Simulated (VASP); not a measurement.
# RbBH4 (C222) in VASP: single point with PBEsol

Aim: the single point of RbBH4 with PBEsol.

Program: VASP 6.6.1. These are calculated values, not measurements. Logs are shortened: lines on timing, memory, paths and dates and some standing lists are left out, and cuts for length are marked.

**1. The cell of the first run**

It takes space group C222 (No. 21, orthorhombic). The conventional cell has a = 5.134 Å, b = 5.368 Å, c = 3.910 Å, α = 90.00°, β = 90.00°, γ = 90.00°. Rb (site symmetry 222) has 24 H at 2.42 to 3.62 Å and 8 B at 3.23 to 3.32 Å and 6 Rb at 3.71 to 3.91 Å within 4.0 Å. Within 1.5 Å of B (site symmetry 222) lie 4 H at 1.12 Å. Within 1.5 Å of H (site symmetry 1) lie 1 B at 1.12 Å.

**2. Single point, PBEsol**

Input file INCAR:

```
PREC     = Accurate       # precision mode
ENCUT    = 500            # plane-wave cutoff, eV
EDIFF    = 1E-6           # SCF threshold, eV
ISMEAR   = -1             # smearing method
SIGMA    = 0.1            # smearing width, eV
LREAL    = False          # projectors in reciprocal space
LASPH    = True           # aspherical terms in the spheres
NELM     = 120            # most SCF steps
ALGO     = Normal         # electronic algorithm
ISIF     = 2              # what is computed and relaxed
LWAVE    = False          # write WAVECAR
LCHARG   = False          # write CHGCAR
GGA      = PS             # functional
NBANDS   = 17             # bands
GGA_COMPAT= False
```

Input file KPOINTS:

```
Automatic mesh
0
Gamma
  6 6 5
```

Input file POSCAR:

```
RbBH4
1.0
    2.5671500000     -2.6839500000      0.0000000000
    2.5671500000      2.6839500000      0.0000000000
    0.0000000000      0.0000000000      3.9098000000
Rb B H
1 1 4
Direct
    0.0000000000      0.0000000000      0.0000000000
    0.5000000000      0.5000000000      0.5000000000
    0.7410000000      0.5010000000      0.6730000000
    0.2590000000      0.4990000000      0.6730000000
    0.4990000000      0.2590000000      0.3270000000
    0.5010000000      0.7410000000      0.3270000000
```

Potentials or basis: VASP PAW PBE potentials, release 64 (Rb_sv, B, H).

The run is started by

```console
$ cat potpaw_PBE.64/Rb_sv/POTCAR potpaw_PBE.64/B/POTCAR potpaw_PBE.64/H/POTCAR > POTCAR
$ mpirun -np 1 vasp_std > vasp.out
```

OUTCAR:

```text
PREC = Accurate
   ENCUT = 500
   EDIFF = 1E-6
   ISMEAR = -1
   LREAL = False
   LASPH = True
   NELM = 120
   ISIF = 2
   GGA = PS

 ion  position               nearest neighbor table
   1  0.000  0.000  0.000-   3 2.42   4 2.42   5 2.42   6 2.42   6 2.49   3 2.49   4 2.49   5 2.49
                             2 3.23   2 3.23   2 3.23   2 3.23   2 3.32   2 3.32   2 3.32   2 3.32
   2  0.500  0.500  0.500-   3 1.12   4 1.12   5 1.12   6 1.12   1 3.23   1 3.23   1 3.23   1 3.23
                             1 3.32   1 3.32   1 3.32   1 3.32
   3  0.741  0.501  0.673-   2 1.12   1 2.42   1 2.49   1 3.34
   4  0.259  0.499  0.673-   2 1.12   1 2.42   1 2.49   1 3.34
   5  0.499  0.259  0.327-   2 1.12   1 2.42   1 2.49   1 3.34
   6  0.501  0.741  0.327-   2 1.12   1 2.42   1 2.49   1 3.34

  LATTYP: Found a base centered orthorhombic cell.
 ALAT       =     5.1343000000
 B/A-ratio  =     1.0454979257
 C/A-ratio  =     0.7615059502

  Lattice vectors:

 A1 = (   2.5671500000,  -2.6839500000,   0.0000000000)
 A2 = (   2.5671500000,   2.6839500000,   0.0000000000)
 A3 = (   0.0000000000,   0.0000000000,   3.9098000000)

Analysis of symmetry for initial positions (statically):
=====================================================================
 Subroutine PRICEL returns:
 Original cell was already a primitive cell.

 Routine SETGRP: Setting up the symmetry group for a
 base centered orthorhombic supercell.

 Subroutine GETGRP returns: Found  4 space group operations
 (whereof  4 operations were pure point group operations)
 out of a pool of  8 trial point group operations.

The static configuration has the point symmetry D_2 .

Analysis of symmetry for dynamics (positions and initial velocities):
=====================================================================
 Subroutine PRICEL returns:
 Original cell was already a primitive cell.

 Routine SETGRP: Setting up the symmetry group for a
 base centered orthorhombic supercell.

 Subroutine GETGRP returns: Found  4 space group operations
 (whereof  4 operations were pure point group operations)
 out of a pool of  8 trial point group operations.

The dynamic configuration has the point symmetry D_2 .

 Subroutine INISYM returns: Found  4 space group operations
 (whereof  4 operations are pure point group operations),
 and found     1 'primitive' translations

----------------------------------------------------------------------------------------

                                     Primitive cell

  volume of cell :      53.8778

  direct lattice vectors                    reciprocal lattice vectors
     2.567150000 -2.683950000  0.000000000     0.194768518 -0.186292591  0.000000000
     2.567150000  2.683950000  0.000000000     0.194768518  0.186292591  0.000000000
     0.000000000  0.000000000  3.909800000     0.000000000  0.000000000  0.255767558

  length of vectors
     3.714006829  3.714006829  3.909800000     0.269517541  0.269517541  0.255767558

  position of ions in fractional coordinates (direct lattice)
     0.000000000  0.000000000  0.000000000
     0.500000000  0.500000000  0.500000000
     0.741000000  0.501000000  0.673000000
     0.259000000  0.499000000  0.673000000
     0.499000000  0.259000000  0.327000000
     0.501000000  0.741000000  0.327000000

  ion indices of the primitive-cell ions
   primitive index   ion index
                 1           1
                 2           2
                 3           3
                 4           4
                 5           5
                 6           6

----------------------------------------------------------------------------------------

 KPOINTS: Automatic mesh

Automatic generation of k-mesh.
 Grid dimensions read from file:
 generate k-points for:    6    6    5

 Generating k-lattice:

  Cartesian coordinates                     Fractional coordinates (reciprocal lattice)
     0.032461420 -0.031048765  0.000000000     0.166666667  0.000000000  0.000000000
     0.032461420  0.031048765  0.000000000     0.000000000  0.166666667  0.000000000
     0.000000000  0.000000000  0.051153512     0.000000000  0.000000000  0.200000000

  Length of vectors
     0.044919590  0.044919590  0.051153512

  Shift w.r.t. Gamma in fractional coordinates (k-lattice)
     0.000000000  0.000000000  0.000000000

 Subroutine IBZKPT returns following result:
 ===========================================

 Found     39 irreducible k-points:

 Following reciprocal coordinates:
            Coordinates               Weight
  0.000000  0.000000  0.000000      1.000000
  0.166667  0.000000  0.000000      4.000000
  0.333333  0.000000  0.000000      4.000000
  0.500000  0.000000  0.000000      2.000000
  0.166667  0.166667  0.000000      2.000000
  0.333333  0.166667  0.000000      4.000000
[... 16 lines left out ...]
  0.333333  0.333333  0.200000      4.000000
  0.500000  0.333333  0.200000      8.000000
 [... further k-points ...]
   k-points           NKPTS =     39   k-points in BZ     NKDIM =     39   number of bands    NBANDS=     17
   number of dos      NEDOS =    301   number of ions     NIONS =      6
   total plane-waves  NPLWV =  23520
   dimension x,y,z NGX =    28 NGY =   28 NGZ =   30
   dimension x,y,z NGXF=    56 NGYF=   56 NGZF=   60
   ions per type =               1   1   4
   NGX,Y,Z   is equivalent  to a cutoff of  12.53, 12.53, 12.76 a.u.
   NGXF,Y,Z  is equivalent  to a cutoff of  25.07, 25.07, 25.51 a.u.
 SYSTEM =  unknown system
   PREC   = accura    normal or accurate (medium, high low for compatibility)
   ISTART =      0    job   : 0-new  1-cont  2-samecut
   ICHARG =      2    charge: 1-file 2-atom 10-const
   ISPIN  =      1    spin polarized calculation?
   LNONCOLLINEAR =      F non collinear calculations
   LSORBIT =      F    spin-orbit coupling
   LASPH  =      T    aspherical Exc in radial PAW
   ENCUT  =  500.0 eV  36.75 Ry    6.06 a.u.   6.77  6.77  7.13*2*pi/ulx,y,z
   NELM   =    120;   NELMIN=  2; NELMDL= -5     # of ELM steps
   EDIFF  = 0.1E-05   stopping-criterion for ELM
   LREAL  =      F    real-space projection
   EDIFFG = 0.1E-04   stopping-criterion for IOM
   NSW    =      0    number of steps for IOM
   IBRION =     -1    ionic relax: 0-MD 1-quasi-New 2-CG
   NFREE  =      0    steps in history (QN), initial steepest desc. (CG)
   ISIF   =      2    stress and relaxation
   ISYM   =      2    0-nonsym 1-usesym 2-fastsym
   POTIM  = 0.5000    time-step for ionic-motion
   TEBEG  =    0.0;   TEEND  =   0.0 temperature during run
   PSTRESS=    0.0 pullay stress
   NELECT =      16.0000    total number of electrons
   NUPDOWN=      -1.0000    fix difference up-down
   EMIN   =  10.00;   EMAX   =-10.00  energy-range for DOS
   EFERMI =   0.00;   METHOD = LEGACY
   ISMEAR =    -1;   SIGMA  =   0.10  broadening in eV -4-tet -1-fermi 0-gaus
   EFERMI_NEDOS =   21; number of points for ismear=-14 and -15
   IALGO  =     38    algorithm
   IMIX   =      4    mixing-type and parameters
     AMIX     =   0.40;   BMIX     =  1.00
     AMIX_MAG =   1.60;   BMIX_MAG =  1.00
  volume/ion in A,a.u.               =       8.98        60.60
  Fermi-wavevector in a.u.,A,eV,Ry     =   1.092223  2.064003 16.231093  1.192952
  Thomas-Fermi vector in A             =   2.228484
   LORBIT       =      0    0 simple, 1 ext, 2 COOP (PROOUT), +10 PAW based schemes
   GGA     = PS    functional components
   LHFCALC =     F    Hartree Fock is set to
   AEXX    =    0.0000 exact exchange contribution
   IVDW    =     0    specifies the selected vdW correction
   LEPSILON=     F    determine dielectric tensor
   LRPA    =     F    only Hartree local field effects (RPA)
 non-spin polarized calculation
  energy-cutoff  :      500.00
  volume of cell :       53.88
 maximum number of plane-waves:      1388
   NGX = 13   NGY = 13   NGZ = 15

 number of electron      16.0000000 magnetization

 Free energy of the ion-electron system (eV)
  ---------------------------------------------------
  ext. energy  EPLUGINS =         0.00000000
  ---------------------------------------------------
  free energy    TOTEN  =       -22.07320763 eV

  energy without entropy =      -22.07320763  energy(sigma->0) =      -22.07320763

 E-fermi :   1.1376     XC(G=0):  -9.2401

 val. band max:       -0.9079352697   @ k =   0.0000   0.0000   0.0000
 cond. band min:       4.3214208072   @ k =   0.0000   0.0000   0.2000
 fundamental gap:      5.2293560770
 Fermi energy:         1.1375519188

 k-point     1 :       0.0000    0.0000    0.0000
  band No.  band energies     occupation
      1     -25.3733      2.00000
      2      -9.4866      2.00000
      3      -9.3154      2.00000
      4      -9.2567      2.00000
      5      -8.7289      2.00000
      6      -2.4804      2.00000
[... 9 lines left out ...]
     16      13.4076      0.00000
     17      14.9528      0.00000

 k-point     2 :       0.1667    0.0000    0.0000
  band No.  band energies     occupation
      1     -25.3536      2.00000
      2      -9.9493      2.00000
      3      -9.4314      2.00000
      4      -9.2477      2.00000
      5      -8.0581      2.00000
      6      -2.5932      2.00000
[... 9 lines left out ...]
     16      13.2419      0.00000
     17      13.8584      0.00000

 k-point     3 :       0.3333    0.0000    0.0000
  band No.  band energies     occupation
      1     -25.3138      2.00000
      2     -10.6225      2.00000
      3      -9.3265      2.00000
      4      -9.1761      2.00000
      5      -7.2201      2.00000
      6      -3.2655      2.00000
[... 9 lines left out ...]
     16      11.4013      0.00000
     17      13.3767      0.00000

 k-point     4 :       0.5000    0.0000    0.0000
  band No.  band energies     occupation
      1     -25.2936      2.00000
      2     -10.8821      2.00000
      3      -9.2715      2.00000
      4      -9.1391      2.00000
      5      -6.7538      2.00000
      6      -3.8626      2.00000
[... 9 lines left out ...]
     16      10.9491      0.00000
     17      12.8808      0.00000

 k-point     5 :       0.1667    0.1667    0.0000
  band No.  band energies     occupation
      1     -25.3339      2.00000
      2     -10.0937      2.00000
      3      -9.5550      2.00000
      4      -9.3426      2.00000
      5      -7.6185      2.00000
      6      -2.6536      2.00000
[... 9 lines left out ...]
     16      12.6051      0.00000
     17      12.6922      0.00000

 k-point     6 :       0.3333    0.1667    0.0000
  band No.  band energies     occupation
      1     -25.2950      2.00000
      2     -10.5330      2.00000
      3      -9.5459      2.00000
      4      -9.2623      2.00000
      5      -7.0830      2.00000
      6      -3.1207      2.00000
[... 9 lines left out ...]
     16      12.0939      0.00000
     17      13.3482      0.00000
[... 281 lines left out ...]
 k-point    21 :      -0.3333    0.1667    0.2000
  band No.  band energies     occupation
      1     -25.2822      2.00000
      2     -10.3607      2.00000
      3      -9.6212      2.00000
      4      -9.3940      2.00000
      5      -7.2310      2.00000
      6      -3.1057      2.00000
[... 9 lines left out ...]
     16      12.5361      0.00000
     17      14.1022      0.00000

 k-point    22 :      -0.1667    0.1667    0.2000
  band No.  band energies     occupation
      1     -25.3202      2.00000
      2     -10.0980      2.00000
      3      -9.5783      2.00000
      4      -9.4565      2.00000
      5      -7.4845      2.00000
      6      -2.9906      2.00000
[... 9 lines left out ...]
     16      12.4097      0.00000
     17      14.1360      0.00000

 k-point    23 :       0.3333    0.3333    0.2000
  band No.  band energies     occupation
      1     -25.2449      2.00000
      2     -10.2162      2.00000
      3      -9.9416      2.00000
      4      -9.4034      2.00000
      5      -7.1708      2.00000
      6      -3.0459      2.00000
[... 9 lines left out ...]
     16      13.4008      0.00000
     17      14.2886      0.00000

 k-point    24 :       0.5000    0.3333    0.2000
  band No.  band energies     occupation
      1     -25.2270      2.00000
      2     -10.2920      2.00000
      3      -9.9050      2.00000
      4      -9.3575      2.00000
      5      -7.2477      2.00000
      6      -3.1375      2.00000
[... 9 lines left out ...]
     16      13.4501      0.00000
     17      13.8173      0.00000

 [... further k-points ...]

------------------------ aborting loop because EDIFF is reached ----------------------------------------

  FORCE on cell =-STRESS in cart. coord.  units (eV):
  Direction    XX          YY          ZZ          XY          YZ          ZX
  --------------------------------------------------------------------------------------
  -------------------------------------------------------------------------------------
  Total        8.0811291      7.3278732      5.2805086      0.0000000      0.0000000      0.0000000
  in kB      240.3103204    217.9105833    157.0276496      0.0000000      0.0000000      0.0000000
  external PRESSURE =     205.0828511 kB  Pullay stress =       0.0000000 kB

 VOLUME and BASIS-vectors are now :
 -----------------------------------------------------------------------------
  energy-cutoff  :      500.00
  volume of cell :       53.88
      direct lattice vectors                 reciprocal lattice vectors
     2.567150000 -2.683950000  0.000000000     0.194768518 -0.186292591  0.000000000
     2.567150000  2.683950000  0.000000000     0.194768518  0.186292591  0.000000000
     0.000000000  0.000000000  3.909800000     0.000000000  0.000000000  0.255767558

 POSITION                                       TOTAL-FORCE (eV/Angst)
 -----------------------------------------------------------------------------------
      0.00000      0.00000      0.00000         0.000000     -0.000000      0.000000
      2.56715      0.00000      1.95490         0.000000     -0.000000      0.000000
      3.18840     -0.64415      2.63130         1.327978     -1.324791      1.006003
      1.94590      0.64415      2.63130        -1.327978      1.324791      1.006003
      1.94590     -0.64415      1.27850        -1.327978     -1.324791     -1.006003
      3.18840      0.64415      1.27850         1.327978      1.324791     -1.006003
 -----------------------------------------------------------------------------------
    total drift:                                0.000000     -0.000000      0.000000

  FREE ENERGIE OF THE ION-ELECTRON SYSTEM (eV)
  ---------------------------------------------------
  free  energy   TOTEN  =       -22.0732076286 eV

  energy  without entropy=      -22.0732076284  energy(sigma->0) =      -22.07320763
```

Run time: 32 s. Hardware: 1 thread of Intel Xeon 8481C, shared host; peak memory 0.18 GiB.

What came out:

| Item | Value |
| --- | --- |
| Free energy | -22.0732 eV |
| Pressure | 20.5 GPa |
| Largest force | 2.129 eV/Å |
| Band gap on the k mesh | 5.23 eV (least direct gap 5.34 eV) |

Forces in eV/Å, atoms in the order of the input:
```
Rb   0.000  0.000  0.000
B    0.000  0.000  0.000
H    1.328 -1.325  1.006
H   -1.328  1.325  1.006
H   -1.328 -1.325 -1.006
H    1.328  1.325 -1.006
```

Stress tensor (GPa, compression positive):
```
24.03  0.00  0.00
 0.00 21.79  0.00
 0.00  0.00 15.70
```

Caveat: the stress differs along the axes, from 16 to 24 GPa; the PAW data sets were made with another functional, which shifts forces and pressure a little.
